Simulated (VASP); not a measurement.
# AgB2 (P6/mmm) in VASP: single point with PBE

Aim: the single point of AgB2 with PBE.

All numbers are computed with VASP 6.6.1; they aren't measurements. Logs are shortened: lines on timing, memory, paths and dates and some standing lists are left out, and cuts for length are marked.

## Step 1: The cell of the first run

The structure is hexagonal, space group P6/mmm (No. 191). Conventional cell: a = 3.037 Å, b = 3.037 Å, c = 3.977 Å, α = 90.00°, β = 90.00°, γ = 120.00°. Ag (site symmetry 6/mmm) has 12 B at 2.65 Å and 6 Ag at 3.04 Å within 3.5 Å. Within 2.3 Å of B (site symmetry -6m2) lie 3 B at 1.75 Å.

## Step 2: Single point, PBE (uniaxial strain along c: -2.0 %)

Input file INCAR:

```
SYSTEM = AgB2
PREC = Accurate
ENCUT = 630
EDIFF = 1E-6
ISMEAR = 0
SIGMA = 0.1
LREAL = .False.
LASPH = .True.
NELM = 120
ALGO = Normal
ISIF = 2
LWAVE = .False.
LCHARG = .False.
GGA = PE
NBANDS = 20
GGA_COMPAT = .False.
```

Input file KPOINTS:

```
regular mesh
0
Gamma
  18 18 10
  0 0 0
```

Input file POSCAR:

```
AgB2
1.0
    3.0374129264      0.0000000000      0.0000000000
   -1.5187064632      2.6304767561      0.0000000000
    0.0000000000      0.0000000000      3.9768861799
Ag B
1 2
Direct
    0.0000000000      0.0000000000      0.0000000000
    0.3333333334      0.6666666666      0.5000000000
    0.6666666666      0.3333333334      0.5000000000
```

Potentials or basis: VASP PAW PBE potentials, release 64 (Ag_sv_GW, B).

Command:

```console
$ cat potpaw_PBE.64/Ag_sv_GW/POTCAR potpaw_PBE.64/B/POTCAR > POTCAR
$ mpirun -np 1 vasp_std > vasp.out
```

OUTCAR:

```text
SYSTEM = AgB2
   PREC = Accurate
   ENCUT = 630
   EDIFF = 1E-6
   ISMEAR = 0
   LREAL = .False.
   LASPH = .True.
   NELM = 120
   ISIF = 2
   GGA = PE

 ion  position               nearest neighbor table
   1  0.000  0.000  0.000-
   2  0.333  0.667  0.500-   3 1.75   3 1.75   3 1.75
   3  0.667  0.333  0.500-   2 1.75   2 1.75   2 1.75

  LATTYP: Found a hexagonal cell.
 ALAT       =     3.0374129264
 C/A-ratio  =     1.3093004726

  Lattice vectors:

 A1 = (   3.0374129264,   0.0000000000,   0.0000000000)
 A2 = (  -1.5187064632,   2.6304767561,   0.0000000000)
 A3 = (   0.0000000000,   0.0000000000,   3.9768861799)

Analysis of symmetry for initial positions (statically):
=====================================================================
 Subroutine PRICEL returns:
 Original cell was already a primitive cell.

 Routine SETGRP: Setting up the symmetry group for a
 hexagonal supercell.

 Subroutine GETGRP returns: Found 24 space group operations
 (whereof 24 operations were pure point group operations)
 out of a pool of 24 trial point group operations.

The static configuration has the point symmetry D_6h.

Analysis of symmetry for dynamics (positions and initial velocities):
=====================================================================
 Subroutine PRICEL returns:
 Original cell was already a primitive cell.

 Routine SETGRP: Setting up the symmetry group for a
 hexagonal supercell.

 Subroutine GETGRP returns: Found 24 space group operations
 (whereof 24 operations were pure point group operations)
 out of a pool of 24 trial point group operations.

The dynamic configuration has the point symmetry D_6h.

 Subroutine INISYM returns: Found 24 space group operations
 (whereof 24 operations are pure point group operations),
 and found     1 'primitive' translations

----------------------------------------------------------------------------------------

                                     Primitive cell

  volume of cell :      31.7747

  direct lattice vectors                    reciprocal lattice vectors
     3.037412926  0.000000000  0.000000000     0.329227545  0.190079612  0.000000000
    -1.518706463  2.630476756  0.000000000     0.000000000  0.380159223  0.000000000
     0.000000000  0.000000000  3.976886180     0.000000000  0.000000000  0.251453010

  length of vectors
     3.037412926  3.037412926  3.976886180     0.380159223  0.380159223  0.251453010

  position of ions in fractional coordinates (direct lattice)
     0.000000000  0.000000000  0.000000000
     0.333333333  0.666666667  0.500000000
     0.666666667  0.333333333  0.500000000

  ion indices of the primitive-cell ions
   primitive index   ion index
                 1           1
                 2           2
                 3           3

----------------------------------------------------------------------------------------

 KPOINTS: regular mesh

Automatic generation of k-mesh.
 Grid dimensions read from file:
 generate k-points for:   18   18   10

 Generating k-lattice:

  Cartesian coordinates                     Fractional coordinates (reciprocal lattice)
     0.018290419  0.010559978  0.000000000     0.055555556  0.000000000  0.000000000
     0.000000000  0.021119957  0.000000000     0.000000000  0.055555556  0.000000000
     0.000000000  0.000000000  0.025145301     0.000000000  0.000000000  0.100000000

  Length of vectors
     0.021119957  0.021119957  0.025145301

  Shift w.r.t. Gamma in fractional coordinates (k-lattice)
     0.000000000  0.000000000  0.000000000

 Subroutine IBZKPT returns following result:
 ===========================================

 Found    222 irreducible k-points:

 Following reciprocal coordinates:
            Coordinates               Weight
  0.000000  0.000000  0.000000      1.000000
  0.055556 -0.000000  0.000000      6.000000
  0.111111 -0.000000  0.000000      6.000000
  0.166667  0.000000  0.000000      6.000000
  0.222222  0.000000  0.000000      6.000000
  0.277778  0.000000  0.000000      6.000000
[... 16 lines left out ...]
  0.333333  0.111111  0.000000     12.000000
  0.388889  0.111111  0.000000     12.000000
 [... further k-points ...]
   k-points           NKPTS =    222   k-points in BZ     NKDIM =    222   number of bands    NBANDS=     20
   number of dos      NEDOS =    301   number of ions     NIONS =      3
   total plane-waves  NPLWV =  28224
   dimension x,y,z NGX =    28 NGY =   28 NGZ =   36
   dimension x,y,z NGXF=    56 NGYF=   56 NGZF=   72
   ions per type =               1   2
   NGX,Y,Z   is equivalent  to a cutoff of  15.33, 15.33, 15.05 a.u.
   NGXF,Y,Z  is equivalent  to a cutoff of  30.65, 30.65, 30.10 a.u.
 SYSTEM =  AgB2
   PREC   = accura    normal or accurate (medium, high low for compatibility)
   ISTART =      0    job   : 0-new  1-cont  2-samecut
   ICHARG =      2    charge: 1-file 2-atom 10-const
   ISPIN  =      1    spin polarized calculation?
   LNONCOLLINEAR =      F non collinear calculations
   LSORBIT =      F    spin-orbit coupling
   LASPH  =      T    aspherical Exc in radial PAW
   ENCUT  =  630.0 eV  46.30 Ry    6.80 a.u.   6.22  6.22  8.14*2*pi/ulx,y,z
   NELM   =    120;   NELMIN=  2; NELMDL= -5     # of ELM steps
   EDIFF  = 0.1E-05   stopping-criterion for ELM
   LREAL  =      F    real-space projection
   EDIFFG = 0.1E-04   stopping-criterion for IOM
   NSW    =      0    number of steps for IOM
   IBRION =     -1    ionic relax: 0-MD 1-quasi-New 2-CG
   NFREE  =      0    steps in history (QN), initial steepest desc. (CG)
   ISIF   =      2    stress and relaxation
   ISYM   =      2    0-nonsym 1-usesym 2-fastsym
   POTIM  = 0.5000    time-step for ionic-motion
   TEBEG  =    0.0;   TEEND  =   0.0 temperature during run
   PSTRESS=    0.0 pullay stress
   NELECT =      25.0000    total number of electrons
   NUPDOWN=      -1.0000    fix difference up-down
   EMIN   =  10.00;   EMAX   =-10.00  energy-range for DOS
   EFERMI =   0.00;   METHOD = LEGACY
   ISMEAR =     0;   SIGMA  =   0.10  broadening in eV -4-tet -1-fermi 0-gaus
   EFERMI_NEDOS =   21; number of points for ismear=-14 and -15
   IALGO  =     38    algorithm
   IMIX   =      4    mixing-type and parameters
     AMIX     =   0.40;   BMIX     =  1.00
     AMIX_MAG =   1.60;   BMIX_MAG =  1.00
  volume/ion in A,a.u.               =      10.59        71.48
  Fermi-wavevector in a.u.,A,eV,Ry     =   1.511336  2.856011 31.077562  2.284136
  Thomas-Fermi vector in A             =   2.621407
   LORBIT       =      0    0 simple, 1 ext, 2 COOP (PROOUT), +10 PAW based schemes
   GGA     = PE    functional components
   LHFCALC =     F    Hartree Fock is set to
   AEXX    =    0.0000 exact exchange contribution
   IVDW    =     0    specifies the selected vdW correction
   LEPSILON=     F    determine dielectric tensor
   LRPA    =     F    only Hartree local field effects (RPA)
 non-spin polarized calculation
 Gauss-broadening in eV      SIGMA  =   0.10
  energy-cutoff  :      630.00
  volume of cell :       31.77
 maximum number of plane-waves:      1169
 NGX is ok and might be reduce to    28
   NGX = 13   NGY = 13   NGZ = 17

 number of electron      24.9999992 magnetization

 Free energy of the ion-electron system (eV)
  ---------------------------------------------------
  ext. energy  EPLUGINS =         0.00000000
  ---------------------------------------------------
  free energy    TOTEN  =       -12.50738551 eV

  energy without entropy =      -12.50296266  energy(sigma->0) =      -12.50517408

 E-fermi :   6.5550     XC(G=0): -12.2194

 val. band max:        6.5479090169   @ k =   0.1667   0.0556   0.2000
 cond. band min:       6.5794505311   @ k =   0.2778   0.0000   0.4000
 fundamental gap:      0.0315415142
 Fermi energy:         6.5549656443

 k-point     1 :       0.0000    0.0000    0.0000
  band No.  band energies     occupation
      1     -85.4755      2.00000
      2     -48.9412      2.00000
      3     -48.9412      2.00000
      4     -48.9130      2.00000
      5      -5.5700      2.00000
      6       0.8943      2.00000
[... 12 lines left out ...]
     19      22.9674      0.00000
     20      24.8321      0.00000

 k-point     2 :       0.0556   -0.0000    0.0000
  band No.  band energies     occupation
      1     -85.4753      2.00000
      2     -48.9431      2.00000
      3     -48.9416      2.00000
      4     -48.9127      2.00000
      5      -5.5138      2.00000
      6       0.9338      2.00000
[... 12 lines left out ...]
     19      23.1523      0.00000
     20      24.5543      0.00000

 k-point     3 :       0.1111   -0.0000    0.0000
  band No.  band energies     occupation
      1     -85.4748      2.00000
      2     -48.9492      2.00000
      3     -48.9432      2.00000
      4     -48.9120      2.00000
      5      -5.3462      2.00000
      6       1.0417      2.00000
[... 12 lines left out ...]
     19      23.5945      0.00000
     20      23.8220      0.00000

 k-point     4 :       0.1667    0.0000    0.0000
  band No.  band energies     occupation
      1     -85.4741      2.00000
      2     -48.9584      2.00000
      3     -48.9455      2.00000
      4     -48.9109      2.00000
      5      -5.0695      2.00000
      6       1.1680      2.00000
[... 12 lines left out ...]
     19      22.8628      0.00000
     20      23.3526      0.00000

 k-point     5 :       0.2222    0.0000    0.0000
  band No.  band energies     occupation
      1     -85.4732      2.00000
      2     -48.9697      2.00000
      3     -48.9484      2.00000
      4     -48.9095      2.00000
      5      -4.6876      2.00000
      6       1.1418      2.00000
[... 12 lines left out ...]
     19      21.8552      0.00000
     20      22.3291      0.00000

 k-point     6 :       0.2778    0.0000    0.0000
  band No.  band energies     occupation
      1     -85.4723      2.00000
      2     -48.9817      2.00000
      3     -48.9515      2.00000
      4     -48.9081      2.00000
      5      -4.2058      2.00000
      6       0.9294      2.00000
[... 12 lines left out ...]
     19      20.9172      0.00000
     20      21.9390      0.00000

 k-point     7 :       0.3333    0.0000    0.0000
  band No.  band energies     occupation
      1     -85.4714      2.00000
      2     -48.9930      2.00000
      3     -48.9544      2.00000
      4     -48.9067      2.00000
      5      -3.6311      2.00000
      6       0.5897      2.00000
[... 12 lines left out ...]
     19      20.1220      0.00000
     20      22.3711      0.00000
[... 277 lines left out ...]
 k-point    20 :       0.1667    0.1111    0.0000
  band No.  band energies     occupation
      1     -85.4729      2.00000
      2     -48.9726      2.00000
      3     -48.9510      2.00000
      4     -48.9090      2.00000
      5      -4.5254      2.00000
      6       1.1796      2.00000
[... 12 lines left out ...]
     19      20.8039      0.00000
     20      21.7925      0.00000

 k-point    21 :       0.2222    0.1111    0.0000
  band No.  band energies     occupation
      1     -85.4720      2.00000
      2     -48.9830      2.00000
      3     -48.9548      2.00000
      4     -48.9076      2.00000
      5      -4.0464      2.00000
      6       0.9429      2.00000
[... 12 lines left out ...]
     19      19.7991      0.00000
     20      21.0003      0.00000

 k-point    22 :       0.2778    0.1111    0.0000
  band No.  band energies     occupation
      1     -85.4712      2.00000
      2     -48.9928      2.00000
      3     -48.9584      2.00000
      4     -48.9064      2.00000
      5      -3.4751      2.00000
      6       0.6222      2.00000
[... 12 lines left out ...]
     19      19.1171      0.00000
     20      20.6095      0.00000

 k-point    23 :       0.3333    0.1111    0.0000
  band No.  band energies     occupation
      1     -85.4705      2.00000
      2     -49.0008      2.00000
      3     -48.9613      2.00000
      4     -48.9053      2.00000
      5      -2.8212      2.00000
      6       0.1270      2.00000
[... 12 lines left out ...]
     19      19.6282      0.00000
     20      20.8233      0.00000

 k-point    24 :       0.3889    0.1111    0.0000
  band No.  band energies     occupation
      1     -85.4700      2.00000
      2     -49.0059      2.00000
      3     -48.9632      2.00000
      4     -48.9047      2.00000
      5      -2.0994      2.00000
      6      -0.5565      2.00000
[... 12 lines left out ...]
     19      19.5431      0.00000
     20      21.7570      0.00000

 [... further k-points ...]

------------------------ aborting loop because EDIFF is reached ----------------------------------------

  FORCE on cell =-STRESS in cart. coord.  units (eV):
  Direction    XX          YY          ZZ          XY          YZ          ZX
  --------------------------------------------------------------------------------------
  -------------------------------------------------------------------------------------
  Total       -0.2285823     -0.2285823      0.6317612      0.0000000     -0.0000000      0.0000000
  in kB      -11.5258153    -11.5258153     31.8553290      0.0000000     -0.0000000      0.0000000
  external PRESSURE =       2.9345661 kB  Pullay stress =       0.0000000 kB

 VOLUME and BASIS-vectors are now :
 -----------------------------------------------------------------------------
  energy-cutoff  :      630.00
  volume of cell :       31.77
      direct lattice vectors                 reciprocal lattice vectors
     3.037412926  0.000000000  0.000000000     0.329227545  0.190079612  0.000000000
    -1.518706463  2.630476756  0.000000000     0.000000000  0.380159223  0.000000000
     0.000000000  0.000000000  3.976886180     0.000000000  0.000000000  0.251453010

 POSITION                                       TOTAL-FORCE (eV/Angst)
 -----------------------------------------------------------------------------------
      0.00000      0.00000      0.00000         0.000000      0.000000      0.000000
      0.00000      1.75365      1.98844         0.000000      0.000000      0.000000
      1.51871      0.87683      1.98844        -0.000000     -0.000000      0.000000
 -----------------------------------------------------------------------------------
    total drift:                               -0.000000     -0.000000     -0.000000

  FREE ENERGIE OF THE ION-ELECTRON SYSTEM (eV)
  ---------------------------------------------------
  free  energy   TOTEN  =       -12.5073855113 eV

  energy  without entropy=      -12.5029626560  energy(sigma->0) =      -12.50517408
```

Run time: 3.3 min. Hardware: 1 thread of Intel Xeon Platinum 8259CL at 2.50GHz (Skylake/Cascade Lake), shared host; peak memory 0.36 GiB.

What came out:

- Free energy: -12.5074 eV
- Pressure: 0.3 GPa
- Band gap on the k mesh: zero (an odd number of electrons rules out a gap without spin polarisation)

Stress tensor (GPa, compression positive):
```
-1.15  0.00  0.00
 0.00 -1.15  0.00
 0.00  0.00  3.19
```

Caveat: the cell differs from its parent crystal (uniaxial strain along c: -2.0 %); an odd number of electrons without spin polarisation forces a metal; a magnetic or distorted state may lie lower.

The gap in the log of VASP goes by the Fermi energy; the results here count the filled bands.